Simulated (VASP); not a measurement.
# Band gap of TiClO at several levels of theory, part 2 of 3

Aim: the gap of TiClO on one structure at many levels of theory. The starting structure is a measured crystal structure from the Crystallography Open Database. The atoms were first relaxed with LDA+U (Ti d 4 eV) in that cell, in a run that isn't shown, and the relaxed structure is the one below. Meshes and data sets differ where the inputs say so.

VASP 6.6.1.

Results so far: LDA no gap; PBE no gap.

## 4. Bands with r2SCAN

Level of this step: r2SCAN, spin-polarised from an antiferromagnetic start; plane waves and PAW (Ti_sv, Cl, O) (VASP).

r2SCAN adds the kinetic-energy density, costs more than a GGA and is run with LASPH.

File INCAR:

```
SYSTEM = TiClO
PREC = Accurate
ENCUT = 460
EDIFF = 1E-06
NELM = 100
ISMEAR = 0
SIGMA = 0.03
LREAL = .FALSE.
ALGO = Normal
METAGGA = R2SCAN
LASPH = .TRUE.
NBANDS = 44
ISPIN = 2
MAGMOM = 1 -1 0 0 0 0
LMAXMIX = 4
LORBIT = 11
LWAVE = .FALSE.
LCHARG = .FALSE.
KPAR = 8
```

File POSCAR:

```
TiClO
1.0
    3.3610000000      0.0000000000      0.0000000000
    0.0000000000      3.7860000000      0.0000000000
    0.0000000000      0.0000000000      8.0450000000
Ti Cl O
2 2 2
Direct
    0.5000000000      0.0000000000      0.1182187641
    0.0000000000      0.5000000000      0.8817812359
    0.0000000000      0.0000000000      0.3321543223
    0.5000000000      0.5000000000      0.6678456777
    0.5000000000      0.5000000000      0.0514267885
    0.0000000000      0.0000000000      0.9485732115
```

File KPOINTS:

```
Automatic mesh
0
Gamma
6 6 4
0 0 0
```

File KPOINTS_OPT:

```
Line mode
8
Line-mode
Reciprocal
  0.00000000   0.00000000   0.00000000 GAMMA
  0.50000000   0.00000000   0.00000000 X

  0.50000000   0.00000000   0.00000000 X
  0.50000000   0.50000000   0.00000000 S

  0.50000000   0.50000000   0.00000000 S
  0.00000000   0.50000000   0.00000000 Y

  0.00000000   0.50000000   0.00000000 Y
  0.00000000   0.00000000   0.00000000 GAMMA

  0.00000000   0.00000000   0.00000000 GAMMA
  0.00000000   0.00000000   0.50000000 Z

  0.00000000   0.00000000   0.50000000 Z
  0.50000000   0.00000000   0.50000000 U

  0.50000000   0.00000000   0.50000000 U
  0.50000000   0.50000000   0.50000000 R

  0.50000000   0.50000000   0.50000000 R
  0.00000000   0.50000000   0.50000000 T

  0.00000000   0.50000000   0.50000000 T
  0.00000000   0.00000000   0.50000000 Z

  0.00000000   0.50000000   0.00000000 Y
  0.00000000   0.50000000   0.50000000 T

  0.50000000   0.00000000   0.50000000 U
  0.50000000   0.00000000   0.00000000 X

  0.50000000   0.50000000   0.00000000 S
  0.50000000   0.50000000   0.50000000 R
```

The projector-augmented-wave data sets are Ti_sv, Cl and O (PBE family, release 64).

On the command line:

```sh
$ mpirun -np 8 vasp_std
```

The program printed:

```text
[banner, memory and clock lines left out]
running    8 mpi-ranks, on    1 nodes
[...]
[... a notice as in an earlier step ...]

|                                                                             |
|               ----> ADVICE to this user running VASP <----                  |
|                                                                             |
|     You enforced a specific xc type in the INCAR file but a different       |
|     [... a line on the potential file left out ...]
|     I HOPE YOU KNOW WHAT YOU ARE DOING!                                     |
|                                                                             |

 LDA part: xc-table for (None), standard interpolation
 POSCAR, INCAR and KPOINTS ok, starting setup
[...]
entering main loop
       N       E                     dE             d eps       ncg     rms          rms(c)
DAV:   1     0.563516015289E+03    0.56352E+03   -0.21794E+04  8448   0.113E+03
DAV:   2    -0.512476431437E+01   -0.56864E+03   -0.52910E+03  8668   0.366E+02
[...]
DAV:  24    -0.654676280975E+02   -0.75431E-05   -0.64904E-06  8836   0.192E-02    0.104E-02
DAV:  25    -0.654676287931E+02   -0.69560E-06   -0.24658E-07  4816   0.354E-03
   1 F= -.65467629E+02 E0= -.65466458E+02  d E =-.234230E-02  mag=    -0.0000
 Start KPOINTS_OPT (optional k-point list driver)
k-point batch [1-48\96]
       N       E                     dE             ncg
DAV:   1    -0.349326481667E+04   -0.47201E+05     8460
DAV:   2    -0.297722023828E+05   -0.26279E+05     8824
DAV:   3    -0.332362241960E+05   -0.34640E+04    11168
DAV:   4    -0.335432353279E+05   -0.30701E+03    13148
[...]
DAV:   8    -0.335573414301E+05   -0.55599E-04    10956
DAV:   9    -0.335573414313E+05   -0.12021E-05     6988
DAV:  10    -0.335573414315E+05   -0.20816E-06     6616
k-point batch [49-96\96]
       N       E                     dE             ncg
DAV:   1    -0.361982779256E+04   -0.71355E+05     8448
DAV:   2    -0.298955801692E+05   -0.26276E+05     8760
DAV:   3    -0.333666636397E+05   -0.34711E+04    11272
DAV:   4    -0.336781067037E+05   -0.31144E+03    12848
[...]
DAV:   8    -0.336932727734E+05   -0.59718E-04    10708
DAV:   9    -0.336932727751E+05   -0.17085E-05     6960
DAV:  10    -0.336932727753E+05   -0.20742E-06     6064
```

It took 3.3 min on 8 MPI ranks of Intel Xeon Platinum 8488C (Sapphire Rapids), shared host; peak memory 4.8 GiB; 27 min of CPU time.

From OUTCAR (step 4):

```text
  Total       -1.2201391      1.0243756      0.2288980      0.0000000      0.0000000      0.0000000
  in kB      -19.0961029     16.0322562      3.5824280      0.0000000      0.0000000      0.0000000
  external PRESSURE =       0.1728604 kB  Pullay stress =       0.0000000 kB

 POSITION                                       TOTAL-FORCE (eV/Angst)
 -----------------------------------------------------------------------------------
      1.68050      0.00000      0.95107         0.000000      0.000000     -0.239515
      0.00000      1.89300      7.09393         0.000000      0.000000      0.239515
      0.00000      0.00000      2.67218         0.000000      0.000000      0.080925
      1.68050      1.89300      5.37282         0.000000      0.000000     -0.080925
      1.68050      1.89300      0.41373         0.000000      0.000000      0.152383
      0.00000      0.00000      7.63127         0.000000      0.000000     -0.152383
 -----------------------------------------------------------------------------------
    total drift:                                0.000000      0.000000      0.000000

  FREE ENERGIE OF THE ION-ELECTRON SYSTEM (eV)
  ---------------------------------------------------
  free  energy   TOTEN  =       -65.4676287931 eV

  energy  without entropy=      -65.4652864963  energy(sigma->0) =      -65.46645764

 magnetization (x)
# of ion       s       p       d       tot
------------------------------------------
    1        0.009   0.007   0.832   0.848
    2       -0.009  -0.007  -0.832  -0.848
    3        0.000  -0.005   0.000  -0.005
    4       -0.000   0.005   0.000   0.005
    5       -0.002  -0.041   0.000  -0.043
    6        0.002   0.041   0.000   0.043
--------------------------------------------------
tot          0.000   0.000  -0.000  -0.000

[... 2 parts as in an earlier step ...]

[... 1 further part left out ...]
[key lines of the parts left out:]
E-fermi :   5.1942
```

r2SCAN gives no gap.

## 5. Bands with TB-mBJ

TB-mBJ is a local potential fitted to gaps: it costs far less than a hybrid but gives no energy. Its energies, forces and stress mean nothing.

INCAR: that of step 4 with these lines changed.

```diff
@@ -4,3 +4,3 @@
 EDIFF = 1E-06
-NELM = 100
+NELM = 150
 ISMEAR = 0
@@ -9,3 +9,3 @@
 ALGO = Normal
-METAGGA = R2SCAN
+METAGGA = MBJ
 LASPH = .TRUE.
```

POSCAR is that of step 4.

KPOINTS is that of step 4.

KPOINTS_OPT is that of step 4.

On the command line:

```sh
$ mpirun -np 8 vasp_std
```

The program printed:

```text
[banner, memory and clock lines left out]
running    8 mpi-ranks, on    1 nodes
[...]
[... a notice as in an earlier step ...]

 [... a notice as in an earlier step ...]

 LDA part: xc-table for (None), standard interpolation
 POSCAR, INCAR and KPOINTS ok, starting setup
[...]
entering main loop
       N       E                     dE             d eps       ncg     rms          rms(c)
DAV:   1     0.806458364962E+03    0.80646E+03   -0.21228E+04  8448   0.110E+03
DAV:   2     0.248569708741E+03   -0.55789E+03   -0.51989E+03  8760   0.358E+02
DAV:   3     0.173998331626E+03   -0.74571E+02   -0.72925E+02 11364   0.131E+02
DAV:   4     0.167663410025E+03   -0.63349E+01   -0.62358E+01 14208   0.324E+01
[...]
DAV:   8     0.179536373224E+03    0.25630E+01   -0.49368E+00  9400   0.122E+01    0.185E+01
DAV:   9     0.180392535869E+03    0.85616E+00   -0.58997E+00  9584   0.807E+00    0.175E+01
DAV:  10     0.183124154539E+03    0.27316E+01   -0.46677E+00 10248   0.769E+00    0.169E+01
[... 130 further cycles ...]
[...]
|     convergence or switching to a different ALGO or adjusting the           |
|     density mixing parameters otherwise.                                    |
|                                                                             |

   1 F= 0.17491185E+03 E0= 0.17491185E+03  d E =-.115955E-11  mag=    -0.0000
 Start KPOINTS_OPT (optional k-point list driver)
k-point batch [1-48\96]
       N       E                     dE             ncg
DAV:   1     0.534430742939E+04   -0.38364E+05    11652
DAV:   2    -0.217535175166E+05   -0.27098E+05     8896
DAV:   3    -0.260472398192E+05   -0.42937E+04    13860
DAV:   4    -0.266508006730E+05   -0.60356E+03    15536
[...]
DAV:   9    -0.267384996899E+05   -0.17377E-03    12960
DAV:  10    -0.267384996967E+05   -0.68504E-05    11280
DAV:  11    -0.267384996972E+05   -0.46178E-06     8644
k-point batch [49-96\96]
       N       E                     dE             ncg
DAV:   1     0.520564746920E+04   -0.62529E+05    11644
DAV:   2    -0.218461730957E+05   -0.27052E+05     8824
DAV:   3    -0.261019395205E+05   -0.42558E+04    13772
DAV:   4    -0.267386559228E+05   -0.63672E+03    15752
[...]
DAV:   9    -0.268252180160E+05   -0.18723E-03    12836
DAV:  10    -0.268252180260E+05   -0.10048E-04    11580
DAV:  11    -0.268252180265E+05   -0.52348E-06     8456
```

Wall time 6.1 min (8 MPI ranks); peak memory 5 GiB.

From OUTCAR (step 5):

```text
  Total     -188.6746132   -172.9682135   -183.0997095      0.0000000      0.0000000      0.0000000
  in kB    -2952.9009547  -2707.0838740  -2865.6494792      0.0000000      0.0000000      0.0000000
  external PRESSURE =   -2841.8781026 kB  Pullay stress =       0.0000000 kB

 POSITION                                       TOTAL-FORCE (eV/Angst)
 -----------------------------------------------------------------------------------
      1.68050      0.00000      0.95107         0.000000      0.000000      0.069582
      0.00000      1.89300      7.09393         0.000000      0.000000     -0.069582
      0.00000      0.00000      2.67218         0.000000      0.000000     -5.815352
      1.68050      1.89300      5.37282         0.000000      0.000000      5.815352
      1.68050      1.89300      0.41373         0.000000      0.000000     -1.870479
      0.00000      0.00000      7.63127         0.000000      0.000000      1.870479
 -----------------------------------------------------------------------------------
    total drift:                                0.000000      0.000000     -0.000000

  FREE ENERGIE OF THE ION-ELECTRON SYSTEM (eV)
  ---------------------------------------------------
  free  energy   TOTEN  =       174.9118526075 eV

  energy  without entropy=      174.9118526075  energy(sigma->0) =      174.91185261

 magnetization (x)
# of ion       s       p       d       tot
------------------------------------------
    1       -0.020  -0.023   0.721   0.678
    2        0.020   0.023  -0.721  -0.678
    3        0.071   0.362   0.000   0.433
    4       -0.071  -0.362   0.000  -0.433
    5       -0.002  -0.033   0.000  -0.035
    6        0.002   0.033   0.000   0.035
--------------------------------------------------
tot          0.000   0.000  -0.000  -0.000

[... 2 parts as in an earlier step ...]

[... 1 further part left out ...]
[key lines of the parts left out:]
E-fermi :   8.1796
```

The log as kept lacks single lines of electronic cycles.

The electronic loop didn't reach EDIFF within its 150 cycles (NELM).

## 6. Bands with LDA+U (Ti d 4 eV)

The U is chosen by hand, not computed for this crystal, and pushes the named shell towards whole occupations.

File INCAR:

```
SYSTEM = TiClO
PREC = Accurate
ENCUT = 460
EDIFF = 1E-06
NELM = 100
ISMEAR = 0
SIGMA = 0.03
LREAL = .FALSE.
ALGO = Normal
GGA = CA
NBANDS = 44
ISPIN = 2
MAGMOM = 1 -1 0 0 0 0
LDAU = .TRUE.
LDAUTYPE = 2
LDAUL = 2 -1 -1
LDAUU = 4 0 0
LDAUJ = 0 0 0
LDAUPRINT = 1
LASPH = .TRUE.
LMAXMIX = 4
LORBIT = 11
LWAVE = .FALSE.
LCHARG = .FALSE.
KPAR = 8
```

POSCAR is that of step 5.

KPOINTS is that of step 5.

KPOINTS_OPT is that of step 5.

PAW data sets: Ti_sv, Cl and O (LDA family, release 64).

On the command line:

```sh
$ mpirun -np 8 vasp_std
```

The program printed:

```text
[banner, memory and clock lines left out]
running    8 mpi-ranks, on    1 nodes
[...]
[... a notice as in an earlier step ...]

 LDA part: xc-table for (Slater(with rela. corr.)+CA(PZ))
 , standard interpolation
 POSCAR, INCAR and KPOINTS ok, starting setup
[...]
entering main loop
       N       E                     dE             d eps       ncg     rms          rms(c)
DAV:   1     0.574378976211E+03    0.57438E+03   -0.21418E+04  8448   0.110E+03
DAV:   2     0.261678865208E+02   -0.54821E+03   -0.51058E+03  8680   0.356E+02
DAV:   3    -0.458531281655E+02   -0.72021E+02   -0.70538E+02 11400   0.130E+02
DAV:   4    -0.512426947547E+02   -0.53896E+01   -0.53377E+01 13184   0.310E+01
[...]
DAV:  16    -0.425743553355E+02   -0.66778E-05   -0.99988E-06 10580   0.144E-02    0.103E-02
DAV:  17    -0.425743568081E+02   -0.14727E-05   -0.54703E-06  6932   0.105E-02    0.560E-03
DAV:  18    -0.425743573528E+02   -0.54464E-06   -0.22581E-06  5736   0.734E-03
   1 F= -.42574357E+02 E0= -.42574357E+02  d E =-.103728E-21  mag=     0.0000
 Start KPOINTS_OPT (optional k-point list driver)
k-point batch [1-48\96]
       N       E                     dE             ncg
DAV:   1    -0.308812461793E+04   -0.46796E+05     8460
DAV:   2    -0.282980433988E+05   -0.25210E+05     8704
DAV:   3    -0.316112297953E+05   -0.33132E+04    11240
DAV:   4    -0.319044529585E+05   -0.29322E+03    13052
[...]
DAV:   8    -0.319175901600E+05   -0.59459E-04    10728
DAV:   9    -0.319175901620E+05   -0.20255E-05     7220
DAV:  10    -0.319175901622E+05   -0.20774E-06     6372
k-point batch [49-96\96]
       N       E                     dE             ncg
DAV:   1    -0.321979834529E+04   -0.70955E+05     8448
DAV:   2    -0.284408768406E+05   -0.25221E+05     8688
DAV:   3    -0.317443608563E+05   -0.33035E+04    11312
DAV:   4    -0.320412768162E+05   -0.29692E+03    12900
[...]
DAV:   8    -0.320549530741E+05   -0.65253E-04    10724
DAV:   9    -0.320549530764E+05   -0.22196E-05     7084
DAV:  10    -0.320549530766E+05   -0.20207E-06     5972
```

Wall time 62 s (8 MPI ranks); peak memory 4.4 GiB.

OUTCAR, selected parts (step 6):

```text
  Total        0.9572791      1.0391390     -0.6673365      0.0000000      0.0000000      0.0000000
  in kB       14.9821453     16.2633148    -10.4443225      0.0000000      0.0000000      0.0000000
  external PRESSURE =       6.9337125 kB  Pullay stress =       0.0000000 kB

 POSITION                                       TOTAL-FORCE (eV/Angst)
 -----------------------------------------------------------------------------------
      1.68050      0.00000      0.95107         0.000000      0.000000      0.008192
      0.00000      1.89300      7.09393         0.000000      0.000000     -0.008192
      0.00000      0.00000      2.67218         0.000000      0.000000      0.001926
      1.68050      1.89300      5.37282         0.000000      0.000000     -0.001926
      1.68050      1.89300      0.41373         0.000000      0.000000     -0.001555
      0.00000      0.00000      7.63127         0.000000      0.000000      0.001555
 -----------------------------------------------------------------------------------
    total drift:                                0.000000      0.000000      0.000000

  FREE ENERGIE OF THE ION-ELECTRON SYSTEM (eV)
  ---------------------------------------------------
  free  energy   TOTEN  =       -42.5743573528 eV

  energy  without entropy=      -42.5743573528  energy(sigma->0) =      -42.57435735

 magnetization (x)
# of ion       s       p       d       tot
------------------------------------------
    1        0.006   0.006   0.881   0.894
    2       -0.006  -0.006  -0.881  -0.894
    3       -0.000  -0.000   0.000  -0.001
    4        0.000   0.000   0.000   0.001
    5       -0.001  -0.027   0.000  -0.028
    6        0.001   0.027   0.000   0.028
--------------------------------------------------
tot          0.000   0.000   0.000   0.000

[... 2 parts as in an earlier step ...]

[... 1 further part left out ...]
[key lines of the parts left out:]
E-fermi :   4.1341
```

LDA+U (Ti d 4 eV) gives a least gap of 1.764 eV, and a least direct gap of 1.937 eV.

## 7. Bands with r2SCAN+U (Ti d 2 eV)

INCAR: that of step 6 with these lines changed.

```diff
@@ -9,3 +9,4 @@
 ALGO = Normal
-GGA = CA
+METAGGA = R2SCAN
+LASPH = .TRUE.
 NBANDS = 44
@@ -16,6 +17,5 @@
 LDAUL = 2 -1 -1
-LDAUU = 4 0 0
+LDAUU = 2 0 0
 LDAUJ = 0 0 0
 LDAUPRINT = 1
-LASPH = .TRUE.
 LMAXMIX = 4
```

POSCAR is that of step 6.

KPOINTS is that of step 6.

KPOINTS_OPT is that of step 6.

Potentials, in the order of the species: Ti_sv, Cl and O (PBE family, release 64).

On the command line:

```sh
$ mpirun -np 8 vasp_std
```

The program printed:

```text
[... set-up lines as in an earlier step ...]
 entering main loop
       N       E                     dE             d eps       ncg     rms          rms(c)
DAV:   1     0.567461700017E+03    0.56746E+03   -0.21762E+04  8448   0.113E+03
DAV:   2    -0.250432207053E+01   -0.56997E+03   -0.53083E+03  8676   0.367E+02
DAV:   3    -0.789628299245E+02   -0.76459E+02   -0.74795E+02 11396   0.135E+02
DAV:   4    -0.854280882153E+02   -0.64653E+01   -0.63809E+01 13692   0.334E+01
[...]
DAV:  16    -0.636825608655E+02    0.12908E-07   -0.16001E-05 11108   0.223E-02    0.100E-02
DAV:  17    -0.636825639190E+02   -0.30535E-05   -0.16419E-06  7180   0.714E-03    0.395E-03
DAV:  18    -0.636825642649E+02   -0.34587E-06   -0.87065E-07  4828   0.547E-03
   1 F= -.63682564E+02 E0= -.63682564E+02  d E =-.109297E-13  mag=    -0.0000
 Start KPOINTS_OPT (optional k-point list driver)
k-point batch [1-48\96]
       N       E                     dE             ncg
DAV:   1    -0.344065120185E+04   -0.47149E+05     8460
DAV:   2    -0.298773242851E+05   -0.26437E+05     8776
DAV:   3    -0.333788991266E+05   -0.35016E+04    11156
DAV:   4    -0.336901718489E+05   -0.31127E+03    13272
[...]
DAV:   8    -0.337045356652E+05   -0.76383E-04    11020
DAV:   9    -0.337045356678E+05   -0.26464E-05     7184
DAV:  10    -0.337045356681E+05   -0.28137E-06     6460
k-point batch [49-96\96]
       N       E                     dE             ncg
DAV:   1    -0.357166273702E+04   -0.71306E+05     8448
DAV:   2    -0.300143440155E+05   -0.26443E+05     8736
DAV:   3    -0.335122462344E+05   -0.34979E+04    11272
DAV:   4    -0.338277471024E+05   -0.31550E+03    13056
[...]
DAV:   8    -0.338430135187E+05   -0.70326E-04    10956
DAV:   9    -0.338430135206E+05   -0.19483E-05     7004
DAV:  10    -0.338430135208E+05   -0.21320E-06     6216
```

Wall time 2.8 min (8 MPI ranks); peak memory 4.7 GiB.

From OUTCAR (step 7):

```text
  Total        3.8187194      2.4588971      1.5996062      0.0000000      0.0000000      0.0000000
  in kB       59.7658585     38.4836073     25.0350518      0.0000000      0.0000000      0.0000000
  external PRESSURE =      41.0948392 kB  Pullay stress =       0.0000000 kB

 POSITION                                       TOTAL-FORCE (eV/Angst)
 -----------------------------------------------------------------------------------
      1.68050      0.00000      0.95107         0.000000      0.000000      0.124953
      0.00000      1.89300      7.09393         0.000000      0.000000     -0.124953
      0.00000      0.00000      2.67218         0.000000      0.000000      0.188478
      1.68050      1.89300      5.37282         0.000000      0.000000     -0.188478
      1.68050      1.89300      0.41373         0.000000      0.000000      0.177843
      0.00000      0.00000      7.63127         0.000000      0.000000     -0.177843
 -----------------------------------------------------------------------------------
    total drift:                                0.000000      0.000000      0.000000

  FREE ENERGIE OF THE ION-ELECTRON SYSTEM (eV)
  ---------------------------------------------------
  free  energy   TOTEN  =       -63.6825642649 eV

  energy  without entropy=      -63.6825642649  energy(sigma->0) =      -63.68256426

 magnetization (x)
# of ion       s       p       d       tot
------------------------------------------
    1        0.010   0.007   0.887   0.903
    2       -0.010  -0.007  -0.887  -0.903
    3        0.000   0.001   0.000   0.002
    4       -0.000  -0.001   0.000  -0.002
    5       -0.002  -0.036   0.000  -0.037
    6        0.002   0.036   0.000   0.037
--------------------------------------------------
tot          0.000   0.000   0.000   0.000

[... 2 parts as in an earlier step ...]

[... 1 further part left out ...]
[key lines of the parts left out:]
E-fermi :   4.3023
```

r2SCAN+U (Ti d 2 eV) gives a least gap of 1.562 eV, and a least direct gap of 1.763 eV.

(Part 2 of 3 ends here.)

[Lines on the potential files, build, host, timing and source positions are cut from VASP's logs without a mark.]

[Logs are printed without paths, hosts, clocks, repeated set-up lines and the standing remarks that a program may print on its own settings, such as how far it seeks lower states.]

[Hosts, paths, dates, database ids (printed as entryN), source tags and the programs' standing remarks are cut or masked in the printed files.]
